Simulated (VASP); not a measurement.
A run of VASP 6.6.1:

INCAR

```
SYSTEM = B2O3
  ALGO = Normal
  EDIFF = 1E-7
  ENCUT = 520
  GGA = PS
  ISIF = 2
  ISMEAR = 0
  LASPH = .TRUE.
  LCHARG = .TRUE.
  LELF = .TRUE.
  LREAL = .FALSE.
  LVHAR = .TRUE.
  LWAVE = .FALSE.
  NBANDS = 35
  NELM = 60
  PREC = Accurate
  SIGMA = 0.02
```

KPOINTS

```
k-points
0
G
  8 8 8
  0 0 0
```

POSCAR

```
B2O3
1.0
    3.9170000000     -2.3124800000      0.0000000000
    3.9170000000      2.3124800000      0.0000000000
    0.0000000000      0.0000000000      4.1358600000
B O
4 6
Direct
    0.0060600000      0.3243100000      0.5676400000
    0.9939400000      0.6756900000      0.0676400000
    0.3243100000      0.0060600000      0.0676400000
    0.6756900000      0.9939400000      0.5676400000
    0.7554100000      0.2445900000      0.5002900000
    0.2445900000      0.7554100000      0.0002900000
    0.9204800000      0.6603300000      0.4185200000
    0.0795200000      0.3396700000      0.9185200000
    0.6603300000      0.9204800000      0.9185200000
    0.3396700000      0.0795200000      0.4185200000
```

Potentials or basis: VASP PAW PBE potentials, release 64 (B, O).

The run is started by

```bash
$ cat potpaw_PBE.64/B/POTCAR potpaw_PBE.64/O/POTCAR > POTCAR
$ mpirun -np 1 vasp_std > vasp.out
```

Hardware: 1 thread of AMD EPYC 9R45 96-Core Processor (Zen 5), on a shared host.

How long does it take, and how much memory?

It took 2.5 min on 1 thread of AMD EPYC 9R45 96-Core Processor (Zen 5), on a shared host, peak memory 0.29 GiB. Counts: scf iterations 15, k points 105.
